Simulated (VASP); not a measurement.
# K2PdC2 (P3m1) in VASP: notebook

The runs below take K2PdC2 through single point, with PBEsol.

All numbers are computed with VASP 6.6.1; they aren't measurements. Logs are shortened: lines on timing, memory, paths and dates and some standing lists are left out, and cuts for length are marked.

## (1) The cell of the first run

The structure is trigonal, space group P3m1 (No. 156). Conventional cell: a = 5.118 Å, b = 5.118 Å, c = 5.258 Å, α = 90.00°, β = 90.00°, γ = 120.00°. Within 4.2 Å of K (site symmetry 3m) lie 9 C at 3.13 to 4.19 Å and 3 Pd at 3.30 Å and 6 K at 3.75 to 4.17 Å. K (site symmetry 3m) has 6 C at 2.96 to 3.22 Å and 3 Pd at 3.30 Å and 3 K at 3.75 Å within 3.9 Å. Pd (site symmetry 3m) has 1 C at 1.50 Å within 2.0 Å. Within 1.7 Å of C (site symmetry 3m) lie 1 C at 1.26 Å. C (site symmetry 3m) has 1 C at 1.26 Å and 1 Pd at 1.50 Å within 1.7 Å.

## (2) Single point, PBEsol

Input file INCAR:

```
SYSTEM = K2PdC2
PREC = Accurate ; ENCUT = 600
EDIFF = 1E-6 ; ISMEAR = 0
SIGMA = 0.05 ; LREAL = .FALSE.
LASPH = .TRUE. ; NELM = 120
ALGO = Normal ; ISIF = 2
LWAVE = .FALSE. ; LCHARG = .FALSE.
GGA = PS ; NBANDS = 26
GGA_COMPAT = .FALSE.
```

Input file KPOINTS:

```
regular mesh
0
G
  6 6 6
  0 0 0
```

Input file POSCAR:

```
K2PdC2
1.0
    5.1181840614      0.0000000000      0.0000000000
   -2.5590920307      4.4324774185      0.0000000000
    0.0000000000      0.0000000000      5.2581371800
K Pd C
2 1 2
Direct
    0.6666666667      0.3333333333      0.7201982100
    0.3333333333      0.6666666667      0.2798017900
    0.0000000000      0.0000000000      0.0000000000
    0.0000000000      0.0000000000      0.5251060696
    0.0000000000      0.0000000000      0.2847125096
```

Potentials or basis: VASP PAW PBE potentials, release 64 (K_sv, Pd, C).

Run with:

```
$ cat potpaw_PBE.64/K_sv/POTCAR potpaw_PBE.64/Pd/POTCAR potpaw_PBE.64/C/POTCAR > POTCAR
$ mpirun -np 1 vasp_std > vasp.out
```

OUTCAR:

```text
SYSTEM = K2PdC2
   PREC = Accurate
   ENCUT = 600
   EDIFF = 1E-6
   ISMEAR = 0
   LREAL = .FALSE.
   LASPH = .TRUE.
   NELM = 120
   ISIF = 2
   GGA = PS

 ion  position               nearest neighbor table
   1  0.667  0.333  0.720-   3 3.30   3 3.30   3 3.30   2 3.75   2 3.75   2 3.75
   2  0.333  0.667  0.280-   3 3.30   3 3.30   3 3.30   1 3.75   1 3.75   1 3.75
   3  0.000  0.000  0.000-   5 1.50   4 2.50   1 3.30   2 3.30   1 3.30   2 3.30   1 3.30   2 3.30

   4  0.000  0.000  0.525-   5 1.26   3 2.50
   5  0.000  0.000  0.285-   4 1.26   3 1.50

  LATTYP: Found a hexagonal cell.
 ALAT       =     5.1181840614
 C/A-ratio  =     1.0273442918

  Lattice vectors:

 A1 = (   5.1181840614,   0.0000000000,   0.0000000000)
 A2 = (  -2.5590920307,   4.4324774185,   0.0000000000)
 A3 = (   0.0000000000,   0.0000000000,   5.2581371800)

Analysis of symmetry for initial positions (statically):
=====================================================================
 Subroutine PRICEL returns:
 Original cell was already a primitive cell.

 Routine SETGRP: Setting up the symmetry group for a
 hexagonal supercell.

 Subroutine GETGRP returns: Found  6 space group operations
 (whereof  6 operations were pure point group operations)
 out of a pool of 24 trial point group operations.

The static configuration has the point symmetry C_3v.

Analysis of symmetry for dynamics (positions and initial velocities):
=====================================================================
 Subroutine PRICEL returns:
 Original cell was already a primitive cell.

 Routine SETGRP: Setting up the symmetry group for a
 hexagonal supercell.

 Subroutine GETGRP returns: Found  6 space group operations
 (whereof  6 operations were pure point group operations)
 out of a pool of 24 trial point group operations.

The dynamic configuration has the point symmetry C_3v.

 Subroutine INISYM returns: Found  6 space group operations
 (whereof  6 operations are pure point group operations),
 and found     1 'primitive' translations

----------------------------------------------------------------------------------------

                                     Primitive cell

  volume of cell :     119.2873

  direct lattice vectors                    reciprocal lattice vectors
     5.118184061  0.000000000  0.000000000     0.195381797  0.112803733  0.000000000
    -2.559092031  4.432477419  0.000000000     0.000000000  0.225607466  0.000000000
     0.000000000  0.000000000  5.258137180     0.000000000  0.000000000  0.190181421

  length of vectors
     5.118184061  5.118184061  5.258137180     0.225607466  0.225607466  0.190181421

  position of ions in fractional coordinates (direct lattice)
     0.666666667  0.333333333  0.720198210
     0.333333333  0.666666667  0.279801790
     0.000000000  0.000000000  0.000000000
     0.000000000  0.000000000  0.525106070
     0.000000000  0.000000000  0.284712510

  ion indices of the primitive-cell ions
   primitive index   ion index
                 1           1
                 2           2
                 3           3
                 4           4
                 5           5

----------------------------------------------------------------------------------------

 KPOINTS: regular mesh

Automatic generation of k-mesh.
 Grid dimensions read from file:
 generate k-points for:    6    6    6

 Generating k-lattice:

  Cartesian coordinates                     Fractional coordinates (reciprocal lattice)
     0.032563633  0.018800622  0.000000000     0.166666667  0.000000000  0.000000000
     0.000000000  0.037601244  0.000000000     0.000000000  0.166666667  0.000000000
     0.000000000  0.000000000  0.031696903     0.000000000  0.000000000  0.166666667

  Length of vectors
     0.037601244  0.037601244  0.031696903

  Shift w.r.t. Gamma in fractional coordinates (k-lattice)
     0.000000000  0.000000000  0.000000000

 Subroutine IBZKPT returns following result:
 ===========================================

 Found     34 irreducible k-points:

 Following reciprocal coordinates:
            Coordinates               Weight
  0.000000  0.000000  0.000000      1.000000
  0.166667 -0.000000  0.000000      6.000000
  0.333333  0.000000  0.000000      6.000000
  0.500000  0.000000  0.000000      3.000000
  0.166667  0.166667  0.000000      6.000000
  0.333333  0.166667  0.000000     12.000000
[... 16 lines left out ...]
  0.500000  0.000000  0.333333      6.000000
  0.166667  0.166667  0.333333     12.000000
 [... further k-points ...]
   k-points           NKPTS =     34   k-points in BZ     NKDIM =     34   number of bands    NBANDS=     26
   number of dos      NEDOS =    301   number of ions     NIONS =      5
   total plane-waves  NPLWV =  74088
   dimension x,y,z NGX =    42 NGY =   42 NGZ =   42
   dimension x,y,z NGXF=    84 NGYF=   84 NGZF=   84
   ions per type =               2   1   2
   NGX,Y,Z   is equivalent  to a cutoff of  13.64, 13.64, 13.28 a.u.
   NGXF,Y,Z  is equivalent  to a cutoff of  27.28, 27.28, 26.56 a.u.
 SYSTEM =  K2PdC2
   PREC   = accura    normal or accurate (medium, high low for compatibility)
   ISTART =      0    job   : 0-new  1-cont  2-samecut
   ICHARG =      2    charge: 1-file 2-atom 10-const
   ISPIN  =      1    spin polarized calculation?
   LNONCOLLINEAR =      F non collinear calculations
   LSORBIT =      F    spin-orbit coupling
   LASPH  =      T    aspherical Exc in radial PAW
   ENCUT  =  600.0 eV  44.10 Ry    6.64 a.u.  10.22 10.22 10.50*2*pi/ulx,y,z
   NELM   =    120;   NELMIN=  2; NELMDL= -5     # of ELM steps
   EDIFF  = 0.1E-05   stopping-criterion for ELM
   LREAL  =      F    real-space projection
   EDIFFG = 0.1E-04   stopping-criterion for IOM
   NSW    =      0    number of steps for IOM
   IBRION =     -1    ionic relax: 0-MD 1-quasi-New 2-CG
   NFREE  =      0    steps in history (QN), initial steepest desc. (CG)
   ISIF   =      2    stress and relaxation
   ISYM   =      2    0-nonsym 1-usesym 2-fastsym
   POTIM  = 0.5000    time-step for ionic-motion
   TEBEG  =    0.0;   TEEND  =   0.0 temperature during run
   PSTRESS=    0.0 pullay stress
   NELECT =      36.0000    total number of electrons
   NUPDOWN=      -1.0000    fix difference up-down
   EMIN   =  10.00;   EMAX   =-10.00  energy-range for DOS
   EFERMI =   0.00;   METHOD = LEGACY
   ISMEAR =     0;   SIGMA  =   0.05  broadening in eV -4-tet -1-fermi 0-gaus
   EFERMI_NEDOS =   21; number of points for ismear=-14 and -15
   IALGO  =     38    algorithm
   IMIX   =      4    mixing-type and parameters
     AMIX     =   0.40;   BMIX     =  1.00
     AMIX_MAG =   1.60;   BMIX_MAG =  1.00
  volume/ion in A,a.u.               =      23.86       161.00
  Fermi-wavevector in a.u.,A,eV,Ry     =   1.098106  2.075119 16.406402  1.205837
  Thomas-Fermi vector in A             =   2.234478
   LORBIT       =      0    0 simple, 1 ext, 2 COOP (PROOUT), +10 PAW based schemes
   GGA     = PS    functional components
   LHFCALC =     F    Hartree Fock is set to
   AEXX    =    0.0000 exact exchange contribution
   IVDW    =     0    specifies the selected vdW correction
   LEPSILON=     F    determine dielectric tensor
   LRPA    =     F    only Hartree local field effects (RPA)
 non-spin polarized calculation
 Gauss-broadening in eV      SIGMA  =   0.05
  energy-cutoff  :      600.00
  volume of cell :      119.29
 maximum number of plane-waves:      4002
 NGX is ok and might be reduce to    42
   NGX = 21   NGY = 21   NGZ = 21

 number of electron      36.0000002 magnetization

 Free energy of the ion-electron system (eV)
  ---------------------------------------------------
  ext. energy  EPLUGINS =         0.00000000
  ---------------------------------------------------
  free energy    TOTEN  =       -23.44970368 eV

  energy without entropy =      -23.44970368  energy(sigma->0) =      -23.44970368

 E-fermi :   1.1772     XC(G=0):  -8.3332

 val. band max:        0.9417758746   @ k =   0.0000   0.0000   0.5000
 cond. band min:       2.4220619021   @ k =   0.5000   0.0000   0.5000
 fundamental gap:      1.4802860274
 Fermi energy:         1.1771690142

 k-point     1 :       0.0000    0.0000    0.0000
  band No.  band energies     occupation
      1     -28.7862      2.00000
      2     -28.5640      2.00000
      3     -12.5155      2.00000
      4     -12.3624      2.00000
      5     -12.3624      2.00000
      6     -12.1825      2.00000
[... 18 lines left out ...]
     25       7.6572      0.00000
     26       7.6950      0.00000

 k-point     2 :       0.1667   -0.0000    0.0000
  band No.  band energies     occupation
      1     -28.7854      2.00000
      2     -28.5642      2.00000
      3     -12.5316      2.00000
      4     -12.3860      2.00000
      5     -12.3691      2.00000
      6     -12.2723      2.00000
[... 18 lines left out ...]
     25       7.7835      0.00000
     26       8.1114      0.00000

 k-point     3 :       0.3333    0.0000    0.0000
  band No.  band energies     occupation
      1     -28.7838      2.00000
      2     -28.5647      2.00000
      3     -12.6322      2.00000
      4     -12.4195      2.00000
      5     -12.3820      2.00000
      6     -12.2908      2.00000
[... 18 lines left out ...]
     25       7.7261      0.00000
     26       8.2726      0.00000

 k-point     4 :       0.5000    0.0000    0.0000
  band No.  band energies     occupation
      1     -28.7830      2.00000
      2     -28.5649      2.00000
      3     -12.6933      2.00000
      4     -12.4159      2.00000
      5     -12.3882      2.00000
      6     -12.2848      2.00000
[... 18 lines left out ...]
     25       7.6506      0.00000
     26       8.1835      0.00000
[... 496 lines left out ...]
      1     -28.7831      2.00000
      2     -28.5649      2.00000
      3     -12.6028      2.00000
      4     -12.4460      2.00000
      5     -12.3670      2.00000
      6     -12.2864      2.00000
[... 18 lines left out ...]
     25       7.5604      0.00000
     26       7.8220      0.00000

 k-point    23 :       0.5000    0.0000    0.3333
  band No.  band energies     occupation
      1     -28.7826      2.00000
      2     -28.5648      2.00000
      3     -12.6573      2.00000
      4     -12.4382      2.00000
      5     -12.3705      2.00000
      6     -12.3088      2.00000
[... 18 lines left out ...]
     25       7.7609      0.00000
     26       7.8779      0.00000

 k-point    24 :       0.1667    0.1667    0.3333
  band No.  band energies     occupation
      1     -28.7834      2.00000
      2     -28.5649      2.00000
      3     -12.5849      2.00000
      4     -12.4257      2.00000
      5     -12.3755      2.00000
      6     -12.2665      2.00000
[... 18 lines left out ...]
     25       7.4474      0.00000
     26       7.8637      0.00000

 [... further k-points ...]

------------------------ aborting loop because EDIFF is reached ----------------------------------------

  FORCE on cell =-STRESS in cart. coord.  units (eV):
  Direction    XX          YY          ZZ          XY          YZ          ZX
  --------------------------------------------------------------------------------------
  -------------------------------------------------------------------------------------
  Total        0.1087194      0.1087194     29.8421143     -0.0000000     -0.0000000     -0.0000000
  in kB        1.4602363      1.4602363    400.8167183     -0.0000000     -0.0000000     -0.0000000
  external PRESSURE =     134.5790636 kB  Pullay stress =       0.0000000 kB

 VOLUME and BASIS-vectors are now :
 -----------------------------------------------------------------------------
  energy-cutoff  :      600.00
  volume of cell :      119.29
      direct lattice vectors                 reciprocal lattice vectors
     5.118184061  0.000000000  0.000000000     0.195381797  0.112803733  0.000000000
    -2.559092031  4.432477419  0.000000000     0.000000000  0.225607466  0.000000000
     0.000000000  0.000000000  5.258137180     0.000000000  0.000000000  0.190181421

 POSITION                                       TOTAL-FORCE (eV/Angst)
 -----------------------------------------------------------------------------------
      2.55909      1.47749      3.78690        -0.000000      0.000000     -0.110843
     -0.00000      2.95498      1.47124        -0.000000     -0.000000      0.170255
      0.00000      0.00000      0.00000         0.000000      0.000000    -21.598505
      0.00000      0.00000      2.76108         0.000000     -0.000000      3.444596
      0.00000      0.00000      1.49706         0.000000     -0.000000     18.094497
 -----------------------------------------------------------------------------------
    total drift:                               -0.000000     -0.000000     -0.000053

  FREE ENERGIE OF THE ION-ELECTRON SYSTEM (eV)
  ---------------------------------------------------
  free  energy   TOTEN  =       -23.4497036803 eV

  energy  without entropy=      -23.4497036803  energy(sigma->0) =      -23.44970368
```

Run time: 2.3 min. Hardware: 1 thread of Intel Xeon 8259CL, shared host; peak memory 0.34 GiB.

What came out:

```yaml
Free_energy: -23.4497 eV
Pressure: 13.5 GPa
Largest_force: 21.599 eV/Å
Band_gap_on_the_k_mesh: 1.48 eV
```

Forces on the atoms (eV/Å):
```
K     0.000   0.000  -0.111
K     0.000   0.000   0.170
Pd    0.000   0.000 -21.599
C     0.000   0.000   3.445
C     0.000   0.000  18.094
```

Caveat: the cell differs from its parent crystal (all C atoms moved -0.500 Å, as atom 4 towards its neighbour atom 3 (Pd) at 1.997 Å); atoms lie so close that the PAW spheres overlap strongly, which falsifies energies and pressures; the stress differs along the axes, from 0 to 40 GPa; the PAW data sets were made with another functional, which shifts forces and pressure a little.

## (3) Single point, PBEsol

Input file INCAR:

```
SYSTEM = K2PdC2
PREC = Accurate
ENCUT = 600
EDIFF = 1E-6
ISMEAR = 0
SIGMA = 0.05
LREAL = .False.
LASPH = .True.
NELM = 120
ALGO = Normal
ISIF = 2
LWAVE = .False.
LCHARG = .True.
GGA = PS
LELF = .True.
LVHAR = .True.
NBANDS = 26
GGA_COMPAT = .False.
```

Input file KPOINTS:

```
Automatic mesh
0
Gamma
  6 6 6
  0 0 0
```

Edit POSCAR of step 2 so:

```diff
@@ -11,3 +11,3 @@
     0.0000000000      0.0000000000      0.0000000000
-    0.0000000000      0.0000000000      0.5251060696
-    0.0000000000      0.0000000000      0.2847125096
+    0.0000000000      0.0000000000      0.6915148128
+    0.0000000000      0.0000000000      0.4511212528
```

Potentials or basis: VASP PAW PBE potentials, release 64 (K_sv, Pd, C).

Run with:

```
$ cat potpaw_PBE.64/K_sv/POTCAR potpaw_PBE.64/Pd/POTCAR potpaw_PBE.64/C/POTCAR > POTCAR
$ mpirun -np 1 vasp_std > vasp.out
```

It took 2.6 min on 1 thread of Intel Xeon 8259CL, shared host; peak memory 0.34 GiB.

The run converged. Its results:

```
Free energy            : -25.4792 eV
Pressure               : 6.8 GPa
Largest force          : 11.844 eV/Å
Band gap on the k mesh : 1.47 eV (least direct gap 1.49 eV)
```

Forces in eV/Å, atoms in the order of the input:
```
K    0.000  0.000 -0.106
K    0.000  0.000  0.050
Pd   0.000  0.000 11.844
C    0.000  0.000 -8.929
C    0.000  0.000 -2.858
```

Stress tensor (GPa, compression positive):
```
-0.13  0.00  0.00
 0.00 -0.13  0.00
 0.00  0.00 20.56
```

Levels at points of the mesh, in eV from the valence-band top:
```
           k point  band 15  band 16  band 17  band 18  band 19  band 20  band 21  band 22
(0.00, 0.00, 0.00)    -1.45    -1.45    -1.27    -1.27     4.26     4.32     5.29     5.29
(0.50, 0.00, 0.00)    -1.52    -1.37    -1.19    -0.59     2.60     3.74     4.43     5.49
(0.00, 0.00, 0.50)    -1.46    -0.90     0.00     0.00     2.84     2.84     3.65     4.85
(0.50, 0.00, 0.50)    -1.38    -0.41    -0.09    -0.01     1.47     2.98     4.84     4.94
```

Caveat: the cell differs from its parent crystal (all C atoms moved +0.375 Å, as atom 4 towards its neighbour atom 3 (Pd) at 1.997 Å); the stress differs along the axes, from -0 to 21 GPa; the PAW data sets were made with another functional, which shifts forces and pressure a little. A k mesh can miss the band edges.

## (4) Single point, PBEsol

Input file INCAR:

```
SYSTEM = K2PdC2
PREC = Accurate
ENCUT = 600
EDIFF = 1E-6
ISMEAR = 0
SIGMA = 0.05
LREAL = .FALSE.
LASPH = .TRUE.
NELM = 120
ALGO = Normal
ISIF = 2
LWAVE = .FALSE.
LCHARG = .FALSE.
GGA = PS
NBANDS = 26
GGA_COMPAT = .FALSE.
```

Input file KPOINTS:

```
regular mesh
0
G
  6 6 6
  0 0 0
```

Edit POSCAR of step 3 so:

```diff
@@ -11,3 +11,3 @@
     0.0000000000      0.0000000000      0.0000000000
-    0.0000000000      0.0000000000      0.6915148128
-    0.0000000000      0.0000000000      0.4511212528
+    0.0000000000      0.0000000000      0.5726514248
+    0.0000000000      0.0000000000      0.3322578648
```

Run with:

```
$ cat potpaw_PBE.64/K_sv/POTCAR potpaw_PBE.64/Pd/POTCAR potpaw_PBE.64/C/POTCAR > POTCAR
$ mpirun -np 1 vasp_std > vasp.out
```

It took 2.5 min on 1 thread of Intel Xeon 8259CL, shared host; peak memory 0.34 GiB.

Results (log left out):

- Free energy: -26.5608 eV
- Pressure: 2.5 GPa
- Largest force: 6.058 eV/Å
- Band gap on the k mesh: 1.44 eV (least direct gap 1.46 eV)

Forces in eV/Å, atoms in the order of the input:
```
K    0.000  0.000 -0.009
K    0.000  0.000  0.052
Pd   0.000  0.000 -6.058
C    0.000  0.000  2.285
C    0.000  0.000  3.730
```

Stress tensor (GPa, compression positive):
```
-0.31  0.00  0.00
 0.00 -0.31  0.00
 0.00  0.00  8.21
```

Levels at points of the mesh, in eV from the valence-band top:
```
           k point  band 16  band 17  band 18  band 19  band 20  band 21
(0.00, 0.00, 0.00)    -1.51    -1.25    -1.25     4.21     4.40     5.31
(0.50, 0.00, 0.00)    -1.34    -1.17    -0.53     2.55     3.70     4.54
(0.00, 0.00, 0.50)    -1.11     0.00     0.00     2.76     2.76     3.70
(0.50, 0.00, 0.50)    -0.58    -0.07    -0.02     1.44     2.93     4.83
```

Caveat: the cell differs from its parent crystal (all C atoms moved -0.250 Å, as atom 4 towards its neighbour atom 3 (Pd) at 1.997 Å); the stress differs along the axes, from -0 to 8 GPa; the PAW data sets were made with another functional, which shifts forces and pressure a little. A k mesh can miss the band edges.

## (5) The runs side by side

| cell | gap on the mesh (eV) | pressure (GPa) | largest force (eV/Å) |
| --- | --- | --- | --- |
| as given, atomic positions A | 1.48 | 13.5 | 21.60 |
| as given, atomic positions B | 1.47 | 6.8 | 11.84 |
| as given, atomic positions C | 1.44 | 2.5 | 6.06 |

Alike in all rows: task single point; level PBEsol; potentials or basis VASP PAW PBE potentials, release 64 (K_sv, Pd, C); no spin polarisation; k mesh 6 × 6 × 6; cutoff (eV) 600; smearing gaussian 0.05 eV.

Caveats: the PAW data sets were made with another functional, which shifts forces and pressure a little; atoms lie so close that the PAW spheres overlap strongly, which falsifies energies and pressures (at least some runs); the stress differs along the axes, from 0 to 40 GPa (at least some runs); the stress differs along the axes, from -0 to 21 GPa (at least some runs); the stress differs along the axes, from -0 to 8 GPa (at least some runs).

Absolute energies hang on the potentials; compare differences alone.
